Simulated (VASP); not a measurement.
# ZrCu5 (F-43m) in VASP: further runs

The runs below take ZrCu5 through single point, with r2SCAN.

Program: VASP 6.6.1. These are calculated values, not measurements. Logs are shortened: lines on timing, memory, paths and dates and some standing lists are left out, and cuts for length are marked.

## 1. The cell of the first run

Symmetry: F-43m, No. 216, cubic system. Conventional cell: a = 6.685 Å, b = 6.685 Å, c = 6.685 Å, α = 90.00°, β = 90.00°, γ = 90.00°. Within 3.7 Å of Zr (site symmetry -43m) lie 16 Cu at 2.77 to 2.89 Å. Cu (site symmetry -43m) has 12 Cu at 2.77 Å and 4 Zr at 2.89 Å within 3.7 Å. Within 3.1 Å of Cu (site symmetry 3m) lie 9 Cu at 2.35 to 2.77 Å and 3 Zr at 2.77 Å.

## 2. Single point, r2SCAN (12.45 Å³/atom)

POSCAR

```
ZrCu5
1.0
    0.0000000000      3.3427261536      3.3427261536
    3.3427261536      0.0000000000      3.3427261536
    3.3427261536      3.3427261536      0.0000000000
Zr Cu
1 5
Direct
    0.0000000000      0.0000000000      0.0000000000
    0.7500000000      0.7500000000      0.7500000000
    0.3758511649      0.8724465054      0.3758511649
    0.3758511649      0.3758511649      0.8724465054
    0.3758511649      0.3758511649      0.3758511649
    0.8724465054      0.3758511649      0.3758511649
```

INCAR.step1

```
  PREC = Accurate
  ENCUT = 520
  ISMEAR = 0
  SIGMA = 0.1
  LREAL = False
  LASPH = True
  NELM = 80
  NBANDS = 42
  GGA = PE
  ALGO = Normal
  EDIFF = 1E-4
  LWAVE = True
  LCHARG = False
```

INCAR.step2

```
  PREC = Accurate
  ENCUT = 520
  EDIFF = 1E-7
  ISMEAR = 0
  SIGMA = 0.1
  LREAL = False
  LASPH = True
  NELM = 80
  ALGO = Normal
  ISIF = 2
  LWAVE = False
  LCHARG = False
  METAGGA = R2SCAN
  LMIXTAU = True
  NBANDS = 42
  ISTART = 1
```

KPOINTS

```
regular mesh
0
Gamma
  10 10 10
```

Potentials or basis: VASP PAW PBE potentials, release 64 (Zr_sv, Cu).

Launch:

```sh
$ cat potpaw_PBE.64/Zr_sv/POTCAR potpaw_PBE.64/Cu/POTCAR > POTCAR
$ cp INCAR.step1 INCAR
$ mpirun -np 1 vasp_std > vasp.out
$ cp INCAR.step2 INCAR
$ mpirun -np 1 vasp_std > vasp.out
```

OUTCAR:

```text
PREC = Accurate
   ENCUT = 520
   EDIFF = 1E-7
   ISMEAR = 0
   LREAL = False
   LASPH = True
   NELM = 80
   ISIF = 2
   METAGGA = R2SCAN
   ISTART = 1

 ion  position               nearest neighbor table
   1  0.000  0.000  0.000-   3 2.77   6 2.77   4 2.77   6 2.77   3 2.77   4 2.77   5 2.77   5 2.77
                             5 2.77   3 2.77   4 2.77   6 2.77   2 2.89   2 2.89   2 2.89   2 2.89
   2  0.750  0.750  0.750-   3 2.77   4 2.77   6 2.77   5 2.77   5 2.77   5 2.77   3 2.77   3 2.77
                             6 2.77   4 2.77   4 2.77   6 2.77   1 2.89   1 2.89   1 2.89   1 2.89
   3  0.376  0.872  0.376-   4 2.35   5 2.35   6 2.35   4 2.38   5 2.38   6 2.38   2 2.77   2 2.77
                             2 2.77   1 2.77   1 2.77   1 2.77
   4  0.376  0.376  0.872-   3 2.35   5 2.35   6 2.35   5 2.38   3 2.38   6 2.38   2 2.77   2 2.77
                             2 2.77   1 2.77   1 2.77   1 2.77
   5  0.376  0.376  0.376-   3 2.35   4 2.35   6 2.35   4 2.38   3 2.38   6 2.38   2 2.77   2 2.77
                             2 2.77   1 2.77   1 2.77   1 2.77
   6  0.872  0.376  0.376-   3 2.35   4 2.35   5 2.35   5 2.38   4 2.38   3 2.38   2 2.77   2 2.77
                             2 2.77   1 2.77   1 2.77   1 2.77

  LATTYP: Found a face centered cubic cell.
 ALAT       =     6.6854523072

  Lattice vectors:

 A1 = (   0.0000000000,   3.3427261536,   3.3427261536)
 A2 = (   3.3427261536,   0.0000000000,   3.3427261536)
 A3 = (   3.3427261536,   3.3427261536,   0.0000000000)

Analysis of symmetry for initial positions (statically):
=====================================================================
 Subroutine PRICEL returns:
 Original cell was already a primitive cell.

 Routine SETGRP: Setting up the symmetry group for a
 face centered cubic supercell.

 Subroutine GETGRP returns: Found 24 space group operations
 (whereof 24 operations were pure point group operations)
 out of a pool of 48 trial point group operations.

The static configuration has the point symmetry T_d .

Analysis of symmetry for dynamics (positions and initial velocities):
=====================================================================
 Subroutine PRICEL returns:
 Original cell was already a primitive cell.

 Routine SETGRP: Setting up the symmetry group for a
 face centered cubic supercell.

 Subroutine GETGRP returns: Found 24 space group operations
 (whereof 24 operations were pure point group operations)
 out of a pool of 48 trial point group operations.

The dynamic configuration has the point symmetry T_d .

 Subroutine INISYM returns: Found 24 space group operations
 (whereof 24 operations are pure point group operations),
 and found     1 'primitive' translations

----------------------------------------------------------------------------------------

                                     Primitive cell

  volume of cell :      74.7020

  direct lattice vectors                    reciprocal lattice vectors
     0.000000000  3.342726154  3.342726154    -0.149578511  0.149578511  0.149578511
     3.342726154  0.000000000  3.342726154     0.149578511 -0.149578511  0.149578511
     3.342726154  3.342726154  0.000000000     0.149578511  0.149578511 -0.149578511

  length of vectors
     4.727328662  4.727328662  4.727328662     0.259077580  0.259077580  0.259077580

  position of ions in fractional coordinates (direct lattice)
     0.000000000  0.000000000  0.000000000
     0.750000000  0.750000000  0.750000000
     0.375851165  0.872446505  0.375851165
     0.375851165  0.375851165  0.872446505
     0.375851165  0.375851165  0.375851165
     0.872446505  0.375851165  0.375851165

  ion indices of the primitive-cell ions
   primitive index   ion index
                 1           1
                 2           2
                 3           3
                 4           4
                 5           5
                 6           6

----------------------------------------------------------------------------------------

 KPOINTS: regular mesh

Automatic generation of k-mesh.
 Grid dimensions read from file:
 generate k-points for:   10   10   10

 Generating k-lattice:

  Cartesian coordinates                     Fractional coordinates (reciprocal lattice)
    -0.014957851  0.014957851  0.014957851     0.100000000  0.000000000  0.000000000
     0.014957851 -0.014957851  0.014957851     0.000000000  0.100000000  0.000000000
     0.014957851  0.014957851 -0.014957851     0.000000000  0.000000000  0.100000000

  Length of vectors
     0.025907758  0.025907758  0.025907758

  Shift w.r.t. Gamma in fractional coordinates (k-lattice)
     0.000000000  0.000000000  0.000000000

 Subroutine IBZKPT returns following result:
 ===========================================

 Found     47 irreducible k-points:

 Following reciprocal coordinates:
            Coordinates               Weight
  0.000000  0.000000  0.000000      1.000000
  0.100000  0.000000  0.000000      8.000000
  0.200000  0.000000  0.000000      8.000000
  0.300000  0.000000  0.000000      8.000000
  0.400000  0.000000  0.000000      8.000000
  0.500000  0.000000  0.000000      4.000000
[... 16 lines left out ...]
  0.300000  0.300000  0.000000      6.000000
  0.400000  0.300000  0.000000     24.000000
 [... further k-points ...]
   k-points           NKPTS =     47   k-points in BZ     NKDIM =     47   number of bands    NBANDS=     42
   number of dos      NEDOS =    301   number of ions     NIONS =      6
   total plane-waves  NPLWV =  46656
   dimension x,y,z NGX =    36 NGY =   36 NGZ =   36
   dimension x,y,z NGXF=    72 NGYF=   72 NGZF=   72
   ions per type =               1   5
   NGX,Y,Z   is equivalent  to a cutoff of  12.66, 12.66, 12.66 a.u.
   NGXF,Y,Z  is equivalent  to a cutoff of  25.32, 25.32, 25.32 a.u.
 SYSTEM =  unknown system
   PREC   = accura    normal or accurate (medium, high low for compatibility)
   ISTART =      1    job   : 0-new  1-cont  2-samecut
   ICHARG =      0    charge: 1-file 2-atom 10-const
   ISPIN  =      1    spin polarized calculation?
   LNONCOLLINEAR =      F non collinear calculations
   LSORBIT =      F    spin-orbit coupling
   LASPH  =      T    aspherical Exc in radial PAW
   ENCUT  =  520.0 eV  38.22 Ry    6.18 a.u.   8.79  8.79  8.79*2*pi/ulx,y,z
   NELM   =     80;   NELMIN=  2; NELMDL=  0     # of ELM steps
   EDIFF  = 0.1E-06   stopping-criterion for ELM
   LREAL  =      F    real-space projection
   EDIFFG = 0.1E-05   stopping-criterion for IOM
   NSW    =      0    number of steps for IOM
   IBRION =     -1    ionic relax: 0-MD 1-quasi-New 2-CG
   NFREE  =      0    steps in history (QN), initial steepest desc. (CG)
   ISIF   =      2    stress and relaxation
   ISYM   =      2    0-nonsym 1-usesym 2-fastsym
   POTIM  = 0.5000    time-step for ionic-motion
   TEBEG  =    0.0;   TEEND  =   0.0 temperature during run
   PSTRESS=    0.0 pullay stress
   NELECT =      67.0000    total number of electrons
   NUPDOWN=      -1.0000    fix difference up-down
   EMIN   =  10.00;   EMAX   =-10.00  energy-range for DOS
   EFERMI =   0.00;   METHOD = LEGACY
   ISMEAR =     0;   SIGMA  =   0.10  broadening in eV -4-tet -1-fermi 0-gaus
   EFERMI_NEDOS =   21; number of points for ismear=-14 and -15
   IALGO  =     38    algorithm
   IMIX   =      4    mixing-type and parameters
     AMIX     =   0.40;   BMIX     =  1.00
     AMIX_MAG =   1.60;   BMIX_MAG =  1.00
  volume/ion in A,a.u.               =      12.45        84.02
  Fermi-wavevector in a.u.,A,eV,Ry     =   1.578782  2.983466 33.913258  2.492554
  Thomas-Fermi vector in A             =   2.679261
   LORBIT       =      0    0 simple, 1 ext, 2 COOP (PROOUT), +10 PAW based schemes
   METAGGA = R2SCAN    functional components
   LHFCALC =     F    Hartree Fock is set to
   AEXX    =    0.0000 exact exchange contribution
   IVDW    =     0    specifies the selected vdW correction
   LEPSILON=     F    determine dielectric tensor
   LRPA    =     F    only Hartree local field effects (RPA)
 non-spin polarized calculation
 Gauss-broadening in eV      SIGMA  =   0.10
  energy-cutoff  :      520.00
  volume of cell :       74.70
 maximum number of plane-waves:      2044
   NGX = 17   NGY = 17   NGZ = 17

 number of electron      66.9999982 magnetization

 Free energy of the ion-electron system (eV)
  ---------------------------------------------------
  ext. energy  EPLUGINS =         0.00000000
  ---------------------------------------------------
  free energy    TOTEN  =       -77.50523682 eV

  energy without entropy =      -77.48826516  energy(sigma->0) =      -77.49675099

 E-fermi :   9.2371     XC(G=0): -13.9114

 val. band max:        9.2265259414   @ k =  -0.2000   0.1000   0.0000
 cond. band min:       9.2531965716   @ k =   0.4000   0.2000   0.1000
 fundamental gap:      0.0266706302
 Fermi energy:         9.2370688567

 k-point     1 :       0.0000    0.0000    0.0000
  band No.  band energies     occupation
      1     -41.7176      2.00000
      2     -19.0895      2.00000
      3     -19.0895      2.00000
      4     -19.0895      2.00000
      5      -0.5316      2.00000
      6       3.1939      2.00000
[... 34 lines left out ...]
     41      17.2193      0.00000
     42      17.2193      0.00000

 k-point     2 :       0.1000    0.0000    0.0000
  band No.  band energies     occupation
      1     -41.7175      2.00000
      2     -19.0919      2.00000
      3     -19.0897      2.00000
      4     -19.0897      2.00000
      5      -0.4116      2.00000
      6       3.2254      2.00000
[... 34 lines left out ...]
     41      16.7231      0.00000
     42      16.7260      0.00000

 k-point     3 :       0.2000    0.0000    0.0000
  band No.  band energies     occupation
      1     -41.7173      2.00000
      2     -19.0979      2.00000
      3     -19.0902      2.00000
      4     -19.0902      2.00000
      5      -0.0606      2.00000
      6       3.2786      2.00000
[... 897 lines left out ...]
      4     -19.0943      2.00000
      5       0.8103      2.00000
      6       3.4010      2.00000
[... 34 lines left out ...]
     41      17.4148      0.00000
     42      17.4148      0.00000

 k-point    24 :       0.4000    0.3000    0.0000
  band No.  band energies     occupation
      1     -41.7165      2.00000
      2     -19.1070      2.00000
      3     -19.0958      2.00000
      4     -19.0950      2.00000
      5       1.2989      2.00000
      6       3.3219      2.00000
[... 34 lines left out ...]
     41      17.3663      0.00000
     42      17.4740      0.00000

 [... further k-points ...]

------------------------ aborting loop because EDIFF is reached ----------------------------------------

  FORCE on cell =-STRESS in cart. coord.  units (eV):
  Direction    XX          YY          ZZ          XY          YZ          ZX
  --------------------------------------------------------------------------------------
  -------------------------------------------------------------------------------------
  Total        5.3900588      5.3900588      5.3900588      0.0000000      0.0000000     -0.0000000
  in kB      115.6036894    115.6036894    115.6036894      0.0000000      0.0000000     -0.0000000
  external PRESSURE =     115.6036894 kB  Pullay stress =       0.0000000 kB

 VOLUME and BASIS-vectors are now :
 -----------------------------------------------------------------------------
  energy-cutoff  :      520.00
  volume of cell :       74.70
      direct lattice vectors                 reciprocal lattice vectors
     0.000000000  3.342726154  3.342726154    -0.149578511  0.149578511  0.149578511
     3.342726154  0.000000000  3.342726154     0.149578511 -0.149578511  0.149578511
     3.342726154  3.342726154  0.000000000     0.149578511  0.149578511 -0.149578511

 POSITION                                       TOTAL-FORCE (eV/Angst)
 -----------------------------------------------------------------------------------
      0.00000      0.00000      0.00000         0.000000      0.000000      0.000000
      5.01409      5.01409      5.01409         0.000000     -0.000000      0.000000
      4.17272      2.51274      4.17272         0.001037     -0.001037      0.001037
      4.17272      4.17272      2.51274         0.001037      0.001037     -0.001037
      2.51274      2.51274      2.51274        -0.001037     -0.001037     -0.001037
      2.51274      4.17272      4.17272        -0.001037      0.001037      0.001037
 -----------------------------------------------------------------------------------
    total drift:                               -0.000005     -0.000005     -0.000006

  FREE ENERGIE OF THE ION-ELECTRON SYSTEM (eV)
  ---------------------------------------------------
  free  energy   TOTEN  =       -77.5052368223 eV

  energy  without entropy=      -77.4882651561  energy(sigma->0) =      -77.49675099
```

It took 11 min on 1 thread of AMD EPYC 7R13 (Zen 3), shared host; peak memory 0.26 GiB.

What came out:

```
Free energy            : -77.5052 eV
Pressure               : 11.6 GPa
Band gap on the k mesh : zero (an odd number of electrons rules out a gap without spin polarisation)
```

Caveat: the cell stands under pressure; the PAW data sets were made with another functional, which shifts forces and pressure a little.

## 3. Single point, r2SCAN (12.85 Å³/atom)

This run uses another cell than the first one, of 12.85 Å³/atom.

Changes to POSCAR since step 2:

```diff
@@ -2,5 +2,5 @@
 1.0
-    0.0000000000      3.3427261536      3.3427261536
-    3.3427261536      0.0000000000      3.3427261536
-    3.3427261536      3.3427261536      0.0000000000
+    0.0000000000      3.3779153306      3.3779153306
+    3.3779153306      0.0000000000      3.3779153306
+    3.3779153306      3.3779153306      0.0000000000
 Zr Cu
```

INCAR.step1

```
SYSTEM = ZrCu5
ALGO = Normal ; EDIFF = 1E-4
ENCUT = 520 ; GGA = PE
ISMEAR = 0 ; LASPH = .TRUE.
LCHARG = .FALSE. ; LREAL = .FALSE.
LWAVE = .TRUE. ; NBANDS = 42
NELM = 60 ; PREC = Accurate
SIGMA = 0.1
```

INCAR.step2

```
SYSTEM = ZrCu5
ALGO = Normal ; EDIFF = 1E-6
ENCUT = 520 ; ISIF = 2
ISMEAR = 0 ; ISTART = 1
LASPH = .TRUE. ; LCHARG = .FALSE.
LMIXTAU = .TRUE. ; LREAL = .FALSE.
LWAVE = .FALSE. ; METAGGA = R2SCAN
NBANDS = 42 ; NELM = 60
PREC = Accurate ; SIGMA = 0.1
```

KPOINTS

```
k-points
0
G
  10 10 10
  0 0 0
```

Potentials or basis: VASP PAW PBE potentials, release 64 (Zr_sv, Cu).

Launch:

```sh
$ cat potpaw_PBE.64/Zr_sv/POTCAR potpaw_PBE.64/Cu/POTCAR > POTCAR
$ cp INCAR.step1 INCAR
$ mpirun -np 1 vasp_std > vasp.out
$ cp INCAR.step2 INCAR
$ mpirun -np 1 vasp_std > vasp.out
```

Run time: 9.2 min. Hardware: 1 thread of AMD EPYC 7R13 (Zen 3), shared host; peak memory 0.26 GiB.

Results (log left out):

```yaml
Free_energy: -77.6329 eV
Pressure: 5.4 GPa
Largest_force: 0.005 eV/Å
Band_gap_on_the_k_mesh: zero (an odd number of electrons rules out a gap without spin polarisation)
```

Forces in eV/Å, atoms in the order of the input:
```
Zr   0.000  0.000  0.000
Cu   0.000  0.000  0.000
Cu   0.003 -0.003  0.003
Cu   0.003  0.003 -0.003
Cu  -0.003 -0.003 -0.003
Cu  -0.003  0.003  0.003
```

Levels at points of the mesh, in eV from the Fermi level:
```csv
k point,band 30,band 31,band 32,band 33,band 34,band 35,band 36,band 37,band 38,band 39
"(0.00, 0.00, 0.00)",-1.81,-1.22,-1.22,-1.22,-0.29,0.23,0.23,3.90,3.90,3.90
"(0.50, 0.00, 0.00)",-2.58,-1.81,-0.50,-0.50,-0.28,1.29,1.29,2.01,2.36,2.36
"(0.50, 0.50, 0.00)",-2.46,-2.38,-1.90,-0.08,-0.08,0.57,1.34,1.81,1.81,3.77
```

Caveat: the cell stands under pressure; the PAW data sets were made with another functional, which shifts forces and pressure a little.

## 4. Single point, r2SCAN

This run uses another cell than the first one, of 13.25 Å³/atom.

Changes to POSCAR since step 3:

```diff
@@ -2,5 +2,5 @@
 1.0
-    0.0000000000      3.3779153306      3.3779153306
-    3.3779153306      0.0000000000      3.3779153306
-    3.3779153306      3.3779153306      0.0000000000
+    0.0000000000      3.4123862352      3.4123862352
+    3.4123862352      0.0000000000      3.4123862352
+    3.4123862352      3.4123862352      0.0000000000
 Zr Cu
```

INCAR.step1

```
ALGO     = Normal         # electronic algorithm
EDIFF    = 1E-4           # SCF threshold, eV
ENCUT    = 520            # plane-wave cutoff, eV
GGA      = PE             # functional
ISMEAR   = 0              # smearing method
LASPH    = T              # aspherical terms in the spheres
LCHARG   = F              # write CHGCAR
LREAL    = F              # projectors in reciprocal space
LWAVE    = T              # write WAVECAR
NBANDS   = 42             # bands
NELM     = 80             # most SCF steps
PREC     = Accurate       # precision mode
SIGMA    = 0.1            # smearing width, eV
```

INCAR.step2

```
ALGO     = Normal         # electronic algorithm
EDIFF    = 1E-6           # SCF threshold, eV
ENCUT    = 520            # plane-wave cutoff, eV
ISIF     = 2              # what is computed and relaxed
ISMEAR   = 0              # smearing method
ISTART   = 1            
LASPH    = T              # aspherical terms in the spheres
LCHARG   = F              # write CHGCAR
LMIXTAU  = T            
LREAL    = F              # projectors in reciprocal space
LWAVE    = F              # write WAVECAR
METAGGA  = R2SCAN         # meta-GGA
NBANDS   = 42             # bands
NELM     = 80             # most SCF steps
PREC     = Accurate       # precision mode
SIGMA    = 0.1            # smearing width, eV
```

KPOINTS

```
k-points
0
Gamma
  10 10 10
```

Launch:

```sh
$ cat potpaw_PBE.64/Zr_sv/POTCAR potpaw_PBE.64/Cu/POTCAR > POTCAR
$ cp INCAR.step1 INCAR
$ mpirun -np 1 vasp_std > vasp.out
$ cp INCAR.step2 INCAR
$ mpirun -np 1 vasp_std > vasp.out
```

It took 9.7 min on 1 thread of AMD EPYC 7R13 (Zen 3), shared host; peak memory 0.27 GiB.

Results (log left out):

* Free energy: -77.6778 eV
* Pressure: 0.5 GPa
* Largest force: 0.004 eV/Å
* Band gap on the k mesh: zero (an odd number of electrons rules out a gap without spin polarisation)

Forces on the atoms (eV/Å):
```
Zr   0.000  0.000  0.000
Cu   0.000  0.000  0.000
Cu   0.002 -0.002  0.002
Cu   0.002  0.002 -0.002
Cu  -0.002 -0.002 -0.002
Cu  -0.002  0.002  0.002
```

Levels at points of the mesh, in eV from the Fermi level:
```
           k point  band 31  band 32  band 33  band 34  band 35  band 36  band 37  band 38
(0.00, 0.00, 0.00)    -1.17    -1.17    -1.17    -0.25     0.23     0.23     3.77     3.77
(0.50, 0.00, 0.00)    -1.79    -0.49    -0.49    -0.26     1.25     1.25     1.93     2.28
(0.50, 0.50, 0.00)    -2.33    -1.86    -0.11    -0.11     0.53     1.30     1.75     1.75
```

Caveat: the PAW data sets were made with another functional, which shifts forces and pressure a little.

## 5. Summary

| cell | gap on the mesh (eV) | pressure (GPa) |
| --- | --- | --- |
| a = 4.727 Å, angles 60.0°, 6 atoms | none | 11.6 |
| a = 4.777 Å, angles 60.0°, 6 atoms | none | 5.4 |
| a = 4.826 Å, angles 60.0°, 6 atoms | none | 0.5 |

Alike in all rows: task single point; level r2SCAN; potentials or basis VASP PAW PBE potentials, release 64 (Zr_sv, Cu); no spin polarisation; k mesh 10 × 10 × 10; cutoff (eV) 520; smearing gaussian 0.1 eV.

Caveats: the PAW data sets were made with another functional, which shifts forces and pressure a little; the cell stands under pressure (at least some runs).

Total energies depend on the potentials used, so only differences within one code and one set of settings carry meaning.

The gap in the log of VASP goes by the Fermi energy; the results here count the filled bands.